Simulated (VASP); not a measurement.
# MgRh (Pm-3m) in VASP: a series of runs

The runs below take MgRh through single point, with r2SCAN.

Everything below comes from runs of VASP 6.6.1. Logs are shortened: lines on timing, memory, paths and dates and some standing lists are left out, and cuts for length are marked.

## 1. The cell of the first run

The structure is cubic, space group Pm-3m (No. 221). Conventional cell: a = 3.030 Å, b = 3.030 Å, c = 3.030 Å, α = 90.00°, β = 90.00°, γ = 90.00°. Mg (site symmetry m-3m) has 8 Rh at 2.62 Å and 6 Mg at 3.03 Å within 3.5 Å. Within 3.5 Å of Rh (site symmetry m-3m) lie 8 Mg at 2.62 Å and 6 Rh at 3.03 Å.

## 2. Single point, r2SCAN

The input, POSCAR:

```
MgRh
1.0
    3.0301748700      0.0000000000      0.0000000000
    0.0000000000      3.0301748700      0.0000000000
    0.0000000000      0.0000000000      3.0301748700
Mg Rh
1 1
Direct
    0.0000000000      0.0000000000      0.0000000000
    0.5000000000      0.5000000000      0.5000000000
```

The input, INCAR.step1:

```
SYSTEM = MgRh
ALGO = Normal ; EDIFF = 1E-4
ENCUT = 520 ; GGA = PE
ISMEAR = -1 ; LASPH = .TRUE.
LCHARG = .FALSE. ; LREAL = .FALSE.
LWAVE = .TRUE. ; NBANDS = 16
NELM = 60 ; PREC = Accurate
SIGMA = 0.1
```

The input, INCAR.step2:

```
SYSTEM = MgRh
ALGO = Normal ; EDIFF = 1E-6
ENCUT = 520 ; ISIF = 2
ISMEAR = -1 ; ISTART = 1
LASPH = .TRUE. ; LCHARG = .TRUE.
LELF = .TRUE. ; LMIXTAU = .TRUE.
LREAL = .FALSE. ; LVHAR = .TRUE.
LWAVE = .FALSE. ; METAGGA = R2SCAN
NBANDS = 16 ; NELM = 60
PREC = Accurate ; SIGMA = 0.1
```

The input, KPOINTS:

```
k-points
0
G
  11 11 11
  0 0 0
```

Potentials or basis: VASP PAW PBE potentials, release 64 (Mg, Rh_pv).

The run is started by

```console
cat potpaw_PBE.64/Mg/POTCAR potpaw_PBE.64/Rh_pv/POTCAR > POTCAR
cp INCAR.step1 INCAR
mpirun -np 1 vasp_std > vasp.out
cp INCAR.step2 INCAR
mpirun -np 1 vasp_std > vasp.out
```

OUTCAR:

```text
SYSTEM = MgRh
   EDIFF = 1E-6
   ENCUT = 520
   ISIF = 2
   ISMEAR = -1
   ISTART = 1
   LASPH = .TRUE.
   LREAL = .FALSE.
   METAGGA = R2SCAN
   NELM = 60
   PREC = Accurate

 ion  position               nearest neighbor table
   1  0.000  0.000  0.000-   2 2.62   2 2.62   2 2.62   2 2.62   2 2.62   2 2.62   2 2.62   2 2.62

   2  0.500  0.500  0.500-   1 2.62   1 2.62   1 2.62   1 2.62   1 2.62   1 2.62   1 2.62   1 2.62

  LATTYP: Found a simple cubic cell.
 ALAT       =     3.0301748700

  Lattice vectors:

 A1 = (   3.0301748700,   0.0000000000,   0.0000000000)
 A2 = (   0.0000000000,   3.0301748700,   0.0000000000)
 A3 = (   0.0000000000,   0.0000000000,   3.0301748700)

Analysis of symmetry for initial positions (statically):
=====================================================================
 Subroutine PRICEL returns:
 Original cell was already a primitive cell.

 Routine SETGRP: Setting up the symmetry group for a
 simple cubic supercell.

 Subroutine GETGRP returns: Found 48 space group operations
 (whereof 48 operations were pure point group operations)
 out of a pool of 48 trial point group operations.

The static configuration has the point symmetry O_h .

Analysis of symmetry for dynamics (positions and initial velocities):
=====================================================================
 Subroutine PRICEL returns:
 Original cell was already a primitive cell.

 Routine SETGRP: Setting up the symmetry group for a
 simple cubic supercell.

 Subroutine GETGRP returns: Found 48 space group operations
 (whereof 48 operations were pure point group operations)
 out of a pool of 48 trial point group operations.

The dynamic configuration has the point symmetry O_h .

 Subroutine INISYM returns: Found 48 space group operations
 (whereof 48 operations are pure point group operations),
 and found     1 'primitive' translations

----------------------------------------------------------------------------------------

                                     Primitive cell

  volume of cell :      27.8229

  direct lattice vectors                    reciprocal lattice vectors
     3.030174870  0.000000000  0.000000000     0.330013957  0.000000000  0.000000000
     0.000000000  3.030174870  0.000000000     0.000000000  0.330013957  0.000000000
     0.000000000  0.000000000  3.030174870     0.000000000  0.000000000  0.330013957

  length of vectors
     3.030174870  3.030174870  3.030174870     0.330013957  0.330013957  0.330013957
[... 75 lines left out ...]
   ISPIN  =      1    spin polarized calculation?
   LNONCOLLINEAR =      F non collinear calculations
   LSORBIT =      F    spin-orbit coupling
   LASPH  =      T    aspherical Exc in radial PAW
   ENCUT  =  520.0 eV  38.22 Ry    6.18 a.u.   5.63  5.63  5.63*2*pi/ulx,y,z
   NELM   =     60;   NELMIN=  2; NELMDL=  0     # of ELM steps
   EDIFF  = 0.1E-05   stopping-criterion for ELM
   LREAL  =      F    real-space projection
   EDIFFG = 0.1E-04   stopping-criterion for IOM
   NSW    =      0    number of steps for IOM
   IBRION =     -1    ionic relax: 0-MD 1-quasi-New 2-CG
   NFREE  =      0    steps in history (QN), initial steepest desc. (CG)
   ISIF   =      2    stress and relaxation
   ISYM   =      2    0-nonsym 1-usesym 2-fastsym
   POTIM  = 0.5000    time-step for ionic-motion
   TEBEG  =    0.0;   TEEND  =   0.0 temperature during run
   PSTRESS=    0.0 pullay stress
   NELECT =      17.0000    total number of electrons
   NUPDOWN=      -1.0000    fix difference up-down
   EMIN   =  10.00;   EMAX   =-10.00  energy-range for DOS
   EFERMI =   0.00;   METHOD = LEGACY
   ISMEAR =    -1;   SIGMA  =   0.10  broadening in eV -4-tet -1-fermi 0-gaus
   EFERMI_NEDOS =   21; number of points for ismear=-14 and -15
   IALGO  =     38    algorithm
   IMIX   =      4    mixing-type and parameters
     AMIX     =   0.40;   BMIX     =  1.00
     AMIX_MAG =   1.60;   BMIX_MAG =  1.00
  volume/ion in A,a.u.               =      13.91        93.88
  Fermi-wavevector in a.u.,A,eV,Ry     =   1.389174  2.625159 26.256599  1.929806
  Thomas-Fermi vector in A             =   2.513230
   LORBIT       =      0    0 simple, 1 ext, 2 COOP (PROOUT), +10 PAW based schemes
   METAGGA = R2SCAN    functional components
   LHFCALC =     F    Hartree Fock is set to
   AEXX    =    0.0000 exact exchange contribution
   IVDW    =     0    specifies the selected vdW correction
   LEPSILON=     F    determine dielectric tensor
   LRPA    =     F    only Hartree local field effects (RPA)
 non-spin polarized calculation
  energy-cutoff  :      520.00
  volume of cell :       27.82
 maximum number of plane-waves:       759
 NGX is ok and might be reduce to    24
   NGX = 11   NGY = 11   NGZ = 11

 number of electron      16.9999997 magnetization

 Free energy of the ion-electron system (eV)
  ---------------------------------------------------
  ext. energy  EPLUGINS =         0.00000000
  ---------------------------------------------------
  free energy    TOTEN  =       -29.22496876 eV

  energy without entropy =      -29.18978865  energy(sigma->0) =      -29.20737871

 E-fermi :   7.3535     XC(G=0): -12.9388

 val. band max:        7.3521817346   @ k =   0.3636   0.3636   0.1818
 cond. band min:       7.4640655576   @ k =   0.4545   0.3636   0.0000
 fundamental gap:      0.1118838230
 Fermi energy:         7.3535415538

 k-point     1 :       0.0000    0.0000    0.0000
  band No.  band energies     occupation
      1     -39.2913      2.00000
      2     -39.2913      2.00000
      3     -39.2913      2.00000
      4      -0.2997      2.00000
      5       4.0137      2.00000
      6       4.0137      2.00000
[... 433 lines left out ...]
      3     -39.2947      2.00000
      4       1.3479      2.00000
      5       4.4798      2.00000
      6       4.6524      2.00000
[... 8 lines left out ...]
     15      25.3118      0.00000
     16      26.2732      0.00000

 [... further k-points ...]
[... 5 lines left out ...]
  --------------------------------------------------------------------------------------
  -------------------------------------------------------------------------------------
  Total        1.4925823      1.4925823      1.4925823      0.0000000     -0.0000000      0.0000000
  in kB       85.9499854     85.9499854     85.9499854      0.0000000     -0.0000000      0.0000000
  external PRESSURE =      85.9499854 kB  Pullay stress =       0.0000000 kB

 VOLUME and BASIS-vectors are now :
 -----------------------------------------------------------------------------
  energy-cutoff  :      520.00
  volume of cell :       27.82
      direct lattice vectors                 reciprocal lattice vectors
     3.030174870  0.000000000  0.000000000     0.330013957  0.000000000  0.000000000
     0.000000000  3.030174870  0.000000000     0.000000000  0.330013957  0.000000000
     0.000000000  0.000000000  3.030174870     0.000000000  0.000000000  0.330013957

 POSITION                                       TOTAL-FORCE (eV/Angst)
 -----------------------------------------------------------------------------------
      0.00000      0.00000      0.00000         0.000000      0.000000      0.000000
      1.51509      1.51509      1.51509         0.000000      0.000000      0.000000
 -----------------------------------------------------------------------------------
    total drift:                                0.000000     -0.000000     -0.000000

  FREE ENERGIE OF THE ION-ELECTRON SYSTEM (eV)
  ---------------------------------------------------
  free  energy   TOTEN  =       -29.2249687644 eV

  energy  without entropy=      -29.1897886481  energy(sigma->0) =      -29.20737871
```

It took 43 s on 1 thread of Intel Xeon Platinum 8259CL at 2.50GHz (Skylake/Cascade Lake), shared host; peak memory 0.16 GiB.

What came out:

* Free energy: -29.2250 eV
* Pressure: 8.6 GPa
* Band gap on the k mesh: zero (an odd number of electrons rules out a gap without spin polarisation)

Caveat: the cell stands under pressure; the PAW data sets were made with another functional, which shifts forces and pressure a little.

## 3. Single point, r2SCAN

This run uses another cell than the first one, of 14.21 Å³/atom.

The input, POSCAR:

```
MgRh
1.0
    3.0515148300      0.0000000000      0.0000000000
    0.0000000000      3.0515148300      0.0000000000
    0.0000000000      0.0000000000      3.0515148300
Mg Rh
1 1
Direct
    0.0000000000      0.0000000000      0.0000000000
    0.5000000000      0.5000000000      0.5000000000
```

The input, INCAR.step1:

```
PREC = Accurate
ENCUT = 520
ISMEAR = -1
SIGMA = 0.1
LREAL = F
LASPH = T
NELM = 80
NBANDS = 16
GGA = PE
ALGO = Normal
EDIFF = 1E-4
LWAVE = T
LCHARG = F
```

The input, INCAR.step2:

```
PREC = Accurate
ENCUT = 520
EDIFF = 1E-6
ISMEAR = -1
SIGMA = 0.1
LREAL = F
LASPH = T
NELM = 80
ALGO = Normal
ISIF = 2
LWAVE = F
LCHARG = F
METAGGA = R2SCAN
LMIXTAU = T
NBANDS = 16
ISTART = 1
```

The input, KPOINTS:

```
regular mesh
0
Gamma
  11 11 11
```

Potentials or basis: VASP PAW PBE potentials, release 64 (Mg, Rh_pv).

The run is started by

```console
cat potpaw_PBE.64/Mg/POTCAR potpaw_PBE.64/Rh_pv/POTCAR > POTCAR
cp INCAR.step1 INCAR
mpirun -np 1 vasp_std > vasp.out
cp INCAR.step2 INCAR
mpirun -np 1 vasp_std > vasp.out
```

It took 42 s on 1 thread of Intel Xeon Platinum 8259CL at 2.50GHz (Skylake/Cascade Lake), shared host; peak memory 0.16 GiB.

It converged, with:

```yaml
Free_energy: -29.2506 eV
Pressure: 5.3 GPa
Band_gap_on_the_k_mesh: zero (an odd number of electrons rules out a gap without spin polarisation)
```

Levels at points of the mesh, in eV from the Fermi level:
```
           k point  band 6  band 7  band 8  band 9  band 10  band 11  band 12  band 13
(0.00, 0.00, 0.00)   -3.23   -0.30   -0.30   -0.30     9.16     9.16     9.16    12.29
```

Caveat: the cell stands under pressure; the PAW data sets were made with another functional, which shifts forces and pressure a little.

## 4. Single point, r2SCAN

This run uses another cell than the first one, of 14.50 Å³/atom.

The input, POSCAR:

```
MgRh
1.0
    3.0725604300      0.0000000000      0.0000000000
    0.0000000000      3.0725604300      0.0000000000
    0.0000000000      0.0000000000      3.0725604300
Mg Rh
1 1
Direct
    0.0000000000      0.0000000000      0.0000000000
    0.5000000000      0.5000000000      0.5000000000
```

The input, INCAR.step1:

```
ALGO = Normal ; EDIFF = 1E-4
ENCUT = 520 ; GGA = PE
ISMEAR = -1 ; LASPH = True
LCHARG = False ; LREAL = False
LWAVE = True ; NBANDS = 16
NELM = 60 ; PREC = Accurate
SIGMA = 0.1
```

The input, INCAR.step2:

```
ALGO = Normal ; EDIFF = 1E-7
ENCUT = 520 ; ISIF = 2
ISMEAR = -1 ; ISTART = 1
LASPH = True ; LCHARG = False
LMIXTAU = True ; LREAL = False
LWAVE = False ; METAGGA = R2SCAN
NBANDS = 16 ; NELM = 60
PREC = Accurate ; SIGMA = 0.1
```

The input, KPOINTS:

```
k-points
0
Gamma
  11 11 11
```

The run is started by

```console
cat potpaw_PBE.64/Mg/POTCAR potpaw_PBE.64/Rh_pv/POTCAR > POTCAR
cp INCAR.step1 INCAR
mpirun -np 1 vasp_std > vasp.out
cp INCAR.step2 INCAR
mpirun -np 1 vasp_std > vasp.out
```

Run time: 45 s. Hardware: 1 thread of Intel Xeon Platinum 8259CL at 2.50GHz (Skylake/Cascade Lake), shared host; peak memory 0.16 GiB.

Results (log left out):

```
Free energy            : -29.2646 eV
Pressure               : 2.3 GPa
Band gap on the k mesh : zero (an odd number of electrons rules out a gap without spin polarisation)
```

Levels at points of the mesh, in eV from the Fermi level:
| k point | band 6 | band 7 | band 8 | band 9 | band 10 | band 11 | band 12 | band 13 |
| --- | --- | --- | --- | --- | --- | --- | --- | --- |
| (0.00, 0.00, 0.00) | -3.13 | -0.29 | -0.29 | -0.29 | 9.03 | 9.03 | 9.03 | 12.15 |

Caveat: the PAW data sets were made with another functional, which shifts forces and pressure a little.

## 5. Overview

| cell | gap on the mesh (eV) | pressure (GPa) |
| --- | --- | --- |
| a = 3.030 Å, 2 atoms | none | 8.6 |
| a = 3.052 Å, 2 atoms | none | 5.3 |
| a = 3.073 Å, 2 atoms | none | 2.3 |

Alike in all rows: task single point; level r2SCAN; potentials or basis VASP PAW PBE potentials, release 64 (Mg, Rh_pv); no spin polarisation; k mesh 11 × 11 × 11; cutoff (eV) 520; smearing fermi-dirac 0.1 eV.

Caveats: the PAW data sets were made with another functional, which shifts forces and pressure a little; the cell stands under pressure (at least some runs).

Total energies depend on the potentials used, so only differences within one code and one set of settings carry meaning.

The gap in the log of VASP goes by the Fermi energy; the results here count the filled bands.